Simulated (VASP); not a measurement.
# Be3Fe (Pm-3m) in VASP: single point with PBEsol

Aim: the single point of Be3Fe with PBEsol.

Everything below comes from runs of VASP 6.6.1. Logs are shortened: lines on timing, memory, paths and dates and some standing lists are left out, and cuts for length are marked.

## (1) The cell of the first run

The structure is cubic, space group Pm-3m (No. 221). Conventional cell: a = 3.239 Å, b = 3.239 Å, c = 3.239 Å, α = 90.00°, β = 90.00°, γ = 90.00°. Be (site symmetry 4/mmm) has 8 Be at 2.29 Å and 4 Fe at 2.29 Å within 3.0 Å. Within 3.0 Å of Fe (site symmetry m-3m) lie 12 Be at 2.29 Å.

## (2) Single point, PBEsol, collinear spin, ferromagnetic start

The input, INCAR:

```
  PREC = Accurate
  ENCUT = 600
  EDIFF = 1E-6
  ISMEAR = 0
  SIGMA = 0.1
  LREAL = False
  LASPH = True
  NELM = 200
  ALGO = Normal
  ISIF = 2
  LWAVE = False
  LCHARG = True
  ISPIN = 2
  MAGMOM = 0 0 0 3.5
  LORBIT = 11
  LMAXMIX = 4
  GGA = PS
  LELF = True
  LVHAR = True
  NBANDS = 19
  GGA_COMPAT = False
```

The input, KPOINTS:

```
regular mesh
0
Gamma
  7 7 7
```

The input, POSCAR:

```
Be3Fe
1.0
    3.2390010000      0.0000000000      0.0000000000
    0.0000000000      3.2390010000      0.0000000000
    0.0000000000      0.0000000000      3.2390010000
Be Fe
3 1
Direct
    0.0000000000      0.5000000000      0.5000000000
    0.5000000000      0.0000000000      0.5000000000
    0.5000000000      0.5000000000      0.0000000000
    0.0000000000      0.0000000000      0.0000000000
```

Potentials or basis: VASP PAW PBE potentials, release 64 (Be, Fe).

The run is started by

```bash
> cat potpaw_PBE.64/Be/POTCAR potpaw_PBE.64/Fe/POTCAR > POTCAR
> mpirun -np 1 vasp_std > vasp.out
```

OUTCAR:

```text
PREC = Accurate
   ENCUT = 600
   EDIFF = 1E-6
   ISMEAR = 0
   LREAL = False
   LASPH = True
   NELM = 200
   ISIF = 2
   ISPIN = 2
   LORBIT = 11
   GGA = PS

 ion  position               nearest neighbor table
   1  0.000  0.500  0.500-   2 2.29   3 2.29   4 2.29   3 2.29   4 2.29   2 2.29   4 2.29   4 2.29
                             2 2.29   3 2.29   3 2.29   2 2.29
   2  0.500  0.000  0.500-   1 2.29   3 2.29   4 2.29   3 2.29   4 2.29   1 2.29   3 2.29   3 2.29
                             1 2.29   4 2.29   4 2.29   1 2.29
   3  0.500  0.500  0.000-   1 2.29   2 2.29   4 2.29   1 2.29   2 2.29   2 2.29   4 2.29   2 2.29
                             1 2.29   4 2.29   1 2.29   4 2.29
   4  0.000  0.000  0.000-   1 2.29   2 2.29   3 2.29   1 2.29   2 2.29   1 2.29   3 2.29   1 2.29
                             2 2.29   3 2.29   2 2.29   3 2.29

  LATTYP: Found a simple cubic cell.
 ALAT       =     3.2390010000

  Lattice vectors:

 A1 = (   3.2390010000,   0.0000000000,   0.0000000000)
 A2 = (   0.0000000000,   3.2390010000,   0.0000000000)
 A3 = (   0.0000000000,   0.0000000000,   3.2390010000)

Analysis of symmetry for initial positions (statically):
=====================================================================
 Subroutine PRICEL returns:
 Original cell was already a primitive cell.

 Routine SETGRP: Setting up the symmetry group for a
 simple cubic supercell.

 Subroutine GETGRP returns: Found 48 space group operations
 (whereof 48 operations were pure point group operations)
 out of a pool of 48 trial point group operations.

The static configuration has the point symmetry O_h .

Analysis of symmetry for dynamics (positions and initial velocities):
=====================================================================
 Subroutine PRICEL returns:
 Original cell was already a primitive cell.

 Routine SETGRP: Setting up the symmetry group for a
 simple cubic supercell.

 Subroutine GETGRP returns: Found 48 space group operations
 (whereof 48 operations were pure point group operations)
 out of a pool of 48 trial point group operations.

The dynamic configuration has the point symmetry O_h .

Analysis of structural, dynamic, and magnetic symmetry:
=====================================================================
 Subroutine PRICEL returns:
 Original cell was already a primitive cell.

 Routine SETGRP: Setting up the symmetry group for a
 simple cubic supercell.

 Subroutine GETGRP returns: Found 48 space group operations
 (whereof 48 operations were pure point group operations)
 out of a pool of 48 trial point group operations.

The overall configuration has the point symmetry O_h .

 Subroutine INISYM returns: Found 48 space group operations
 (whereof 48 operations are pure point group operations),
 and found     1 'primitive' translations

----------------------------------------------------------------------------------------

                                     Primitive cell

  volume of cell :      33.9808

  direct lattice vectors                    reciprocal lattice vectors
     3.239001000  0.000000000  0.000000000     0.308737169  0.000000000  0.000000000
     0.000000000  3.239001000  0.000000000     0.000000000  0.308737169  0.000000000
     0.000000000  0.000000000  3.239001000     0.000000000  0.000000000  0.308737169

  length of vectors
     3.239001000  3.239001000  3.239001000     0.308737169  0.308737169  0.308737169

  position of ions in fractional coordinates (direct lattice)
     0.000000000  0.500000000  0.500000000
     0.500000000  0.000000000  0.500000000
     0.500000000  0.500000000  0.000000000
     0.000000000  0.000000000  0.000000000

  ion indices of the primitive-cell ions
   primitive index   ion index
                 1           1
                 2           2
                 3           3
                 4           4

----------------------------------------------------------------------------------------

 KPOINTS: regular mesh

Automatic generation of k-mesh.
 Grid dimensions read from file:
 generate k-points for:    7    7    7

 Generating k-lattice:

  Cartesian coordinates                     Fractional coordinates (reciprocal lattice)
     0.044105310  0.000000000  0.000000000     0.142857143  0.000000000  0.000000000
     0.000000000  0.044105310  0.000000000     0.000000000  0.142857143  0.000000000
     0.000000000  0.000000000  0.044105310     0.000000000  0.000000000  0.142857143

  Length of vectors
     0.044105310  0.044105310  0.044105310

  Shift w.r.t. Gamma in fractional coordinates (k-lattice)
     0.000000000  0.000000000  0.000000000

 Subroutine IBZKPT returns following result:
 ===========================================

 Found     20 irreducible k-points:

 Following reciprocal coordinates:
            Coordinates               Weight
  0.000000  0.000000  0.000000      1.000000
  0.142857  0.000000  0.000000      6.000000
  0.285714  0.000000  0.000000      6.000000
  0.428571  0.000000  0.000000      6.000000
  0.142857  0.142857  0.000000     12.000000
  0.285714  0.142857  0.000000     24.000000
[... 12 lines left out ...]
  0.428571  0.428571  0.285714     24.000000
  0.428571  0.428571  0.428571      8.000000
   k-points           NKPTS =     20   k-points in BZ     NKDIM =     20   number of bands    NBANDS=     19
   number of dos      NEDOS =    301   number of ions     NIONS =      4
   total plane-waves  NPLWV =  21952
   dimension x,y,z NGX =    28 NGY =   28 NGZ =   28
   dimension x,y,z NGXF=    56 NGYF=   56 NGZF=   56
   ions per type =               3   1
   NGX,Y,Z   is equivalent  to a cutoff of  14.37, 14.37, 14.37 a.u.
   NGXF,Y,Z  is equivalent  to a cutoff of  28.74, 28.74, 28.74 a.u.
 SYSTEM =  unknown system
   PREC   = accura    normal or accurate (medium, high low for compatibility)
   ISTART =      0    job   : 0-new  1-cont  2-samecut
   ICHARG =      2    charge: 1-file 2-atom 10-const
   ISPIN  =      2    spin polarized calculation?
   LNONCOLLINEAR =      F non collinear calculations
   LSORBIT =      F    spin-orbit coupling
   LASPH  =      T    aspherical Exc in radial PAW
   ENCUT  =  600.0 eV  44.10 Ry    6.64 a.u.   6.47  6.47  6.47*2*pi/ulx,y,z
   NELM   =    200;   NELMIN=  2; NELMDL= -5     # of ELM steps
   EDIFF  = 0.1E-05   stopping-criterion for ELM
   LREAL  =      F    real-space projection
   EDIFFG = 0.1E-04   stopping-criterion for IOM
   NSW    =      0    number of steps for IOM
   IBRION =     -1    ionic relax: 0-MD 1-quasi-New 2-CG
   NFREE  =      0    steps in history (QN), initial steepest desc. (CG)
   ISIF   =      2    stress and relaxation
   ISYM   =      2    0-nonsym 1-usesym 2-fastsym
   POTIM  = 0.5000    time-step for ionic-motion
   TEBEG  =    0.0;   TEEND  =   0.0 temperature during run
   PSTRESS=    0.0 pullay stress
   NELECT =      14.0000    total number of electrons
   NUPDOWN=      -1.0000    fix difference up-down
   EMIN   =  10.00;   EMAX   =-10.00  energy-range for DOS
   EFERMI =   0.00;   METHOD = LEGACY
   ISMEAR =     0;   SIGMA  =   0.10  broadening in eV -4-tet -1-fermi 0-gaus
   EFERMI_NEDOS =   21; number of points for ismear=-14 and -15
   IALGO  =     38    algorithm
   IMIX   =      4    mixing-type and parameters
     AMIX     =   0.40;   BMIX     =  1.00
     AMIX_MAG =   1.60;   BMIX_MAG =  1.00
  volume/ion in A,a.u.               =       8.50        57.33
  Fermi-wavevector in a.u.,A,eV,Ry     =   1.218166  2.302000 20.190067  1.483928
  Thomas-Fermi vector in A             =   2.353462
   LORBIT       =     11    0 simple, 1 ext, 2 COOP (PROOUT), +10 PAW based schemes
   GGA     = PS    functional components
   LHFCALC =     F    Hartree Fock is set to
   AEXX    =    0.0000 exact exchange contribution
   IVDW    =     0    specifies the selected vdW correction
   LEPSILON=     F    determine dielectric tensor
   LRPA    =     F    only Hartree local field effects (RPA)
 spin polarized calculation
 Gauss-broadening in eV      SIGMA  =   0.10
  energy-cutoff  :      600.00
  volume of cell :       33.98
 maximum number of plane-waves:      1145
 NGX is ok and might be reduce to    28
   NGX = 13   NGY = 13   NGZ = 13

 number of electron      14.0000000 magnetization       1.5400596

 Free energy of the ion-electron system (eV)
  ---------------------------------------------------
  ext. energy  EPLUGINS =         0.00000000
  ---------------------------------------------------
  free energy    TOTEN  =       -21.75575155 eV

  energy without entropy =      -21.74719908  energy(sigma->0) =      -21.75147532

 E-fermi :   6.5554     XC(G=0): -11.5865

 val. band max:        6.5431775950   @ k =   0.4286   0.2857   0.1429
 cond. band min:       6.5812505583   @ k =   0.1429   0.1429   0.0000
 fundamental gap:      0.0380729633
 Fermi energy:         6.5554409351

 spin component 1

 k-point     1 :       0.0000    0.0000    0.0000
  band No.  band energies     occupation
      1      -3.7877      1.00000
      2       3.0664      1.00000
      3       3.0664      1.00000
      4       4.9323      1.00000
      5       4.9323      1.00000
      6       4.9323      1.00000
[... 11 lines left out ...]
     18      19.9411      0.00000
     19      24.1927      0.00000

 k-point     2 :       0.1429    0.0000    0.0000
  band No.  band energies     occupation
      1      -3.5454      1.00000
      2       2.7913      1.00000
      3       3.0465      1.00000
      4       4.4367      1.00000
      5       4.4367      1.00000
      6       4.9452      1.00000
[... 388 lines left out ...]
 k-point    20 :       0.4286    0.4286    0.4286
  band No.  band energies     occupation
      1       1.4941      1.00000
      2       2.8416      1.00000
      3       2.8416      1.00000
      4       3.0597      1.00000
      5       3.5688      1.00000
      6       3.5688      1.00000
[... 11 lines left out ...]
     18      22.8021      0.00000
     19      28.8802      0.00000
 Fermi energy:         6.5554409351

 spin component 2

 k-point     1 :       0.0000    0.0000    0.0000
  band No.  band energies     occupation
      1      -3.7089      1.00000
      2       4.4706      1.00000
      3       4.4708      1.00000
      4       5.8735      1.00000
      5       5.8735      1.00000
      6       5.8735      1.00000
[... 11 lines left out ...]
     18      20.0948      0.00000
     19      24.3372      0.00000

 k-point     2 :       0.1429    0.0000    0.0000
  band No.  band energies     occupation
      1      -3.4670      1.00000
      2       3.6210      1.00000
      3       4.4417      1.00000
      4       5.1914      1.00000
      5       5.1915      1.00000
      6       5.9567      1.00000
[... 388 lines left out ...]
 k-point    20 :       0.4286    0.4286    0.4286
  band No.  band energies     occupation
      1       1.6862      1.00000
      2       3.1257      1.00000
      3       3.3293      1.00000
      4       3.3293      1.00000
      5       3.9227      1.00000
      6       3.9228      1.00000
[... 11 lines left out ...]
     18      22.8016      0.00000
     19      29.0978      0.00000

------------------------ aborting loop because EDIFF is reached ----------------------------------------

  FORCE on cell =-STRESS in cart. coord.  units (eV):
  Direction    XX          YY          ZZ          XY          YZ          ZX
  --------------------------------------------------------------------------------------
  -------------------------------------------------------------------------------------
  Total       -0.5905197     -0.5905197     -0.5905197      0.0000000     -0.0000000     -0.0000000
  in kB      -27.8427248    -27.8427248    -27.8427248      0.0000000     -0.0000000     -0.0000000
  external PRESSURE =     -27.8427248 kB  Pullay stress =       0.0000000 kB

 VOLUME and BASIS-vectors are now :
 -----------------------------------------------------------------------------
  energy-cutoff  :      600.00
  volume of cell :       33.98
      direct lattice vectors                 reciprocal lattice vectors
     3.239001000  0.000000000  0.000000000     0.308737169  0.000000000  0.000000000
     0.000000000  3.239001000  0.000000000     0.000000000  0.308737169  0.000000000
     0.000000000  0.000000000  3.239001000     0.000000000  0.000000000  0.308737169

 POSITION                                       TOTAL-FORCE (eV/Angst)
 -----------------------------------------------------------------------------------
      0.00000      1.61950      1.61950         0.000000      0.000000      0.000000
      1.61950      0.00000      1.61950         0.000000      0.000000      0.000000
      1.61950      1.61950      0.00000         0.000000      0.000000      0.000000
      0.00000      0.00000      0.00000         0.000000      0.000000      0.000000
 -----------------------------------------------------------------------------------
    total drift:                               -0.000000     -0.000000     -0.000000

  FREE ENERGIE OF THE ION-ELECTRON SYSTEM (eV)
  ---------------------------------------------------
  free  energy   TOTEN  =       -21.7557515538 eV

  energy  without entropy=      -21.7471990774  energy(sigma->0) =      -21.75147532

 total charge

# of ion       s       p       d       tot
------------------------------------------
    1        0.443   0.736   0.000   1.179
    2        0.443   0.736   0.000   1.179
    3        0.443   0.736   0.000   1.179
    4        0.471   0.592   6.446   7.509
--------------------------------------------------
tot          1.800   2.800   6.446  11.046

 magnetization (x)

# of ion       s       p       d       tot
------------------------------------------
    1       -0.009  -0.009   0.000  -0.018
    2       -0.009  -0.009   0.000  -0.018
    3       -0.009  -0.009   0.000  -0.018
    4        0.034   0.014   1.520   1.567
--------------------------------------------------
tot          0.006  -0.014   1.520   1.512
```

Wall time 48 s (1 thread of Intel Xeon 8481C, shared host); peak memory 0.18 GiB.

What came out:

```yaml
Free_energy: -21.7558 eV
Pressure: -2.8 GPa
Net_moment: 1.54 μB per cell
Site_moments: Be -0.02; Fe +1.57 μB
Valence_electrons_inside_the_program's_atomic_spheres: Be 1.18; Fe 7.51
```

Levels at points of the mesh, in eV from the Fermi level:
Spin up:
| k point | band 4 | band 5 | band 6 | band 7 | band 8 | band 9 | band 10 | band 11 | band 12 | band 13 |
| --- | --- | --- | --- | --- | --- | --- | --- | --- | --- | --- |
| (0.00, 0.00, 0.00) | -1.62 | -1.62 | -1.62 | -0.71 | -0.71 | -0.71 | 5.84 | 7.79 | 7.79 | 9.51 |
Spin down:
```
           k point  band 2  band 3  band 4  band 5  band 6  band 7  band 8  band 9  band 10  band 11
(0.00, 0.00, 0.00)   -2.08   -2.08   -0.68   -0.68   -0.68   -0.48   -0.48   -0.48     6.16     8.48
```

Caveat: the PAW data sets were made with another functional, which shifts forces and pressure a little.
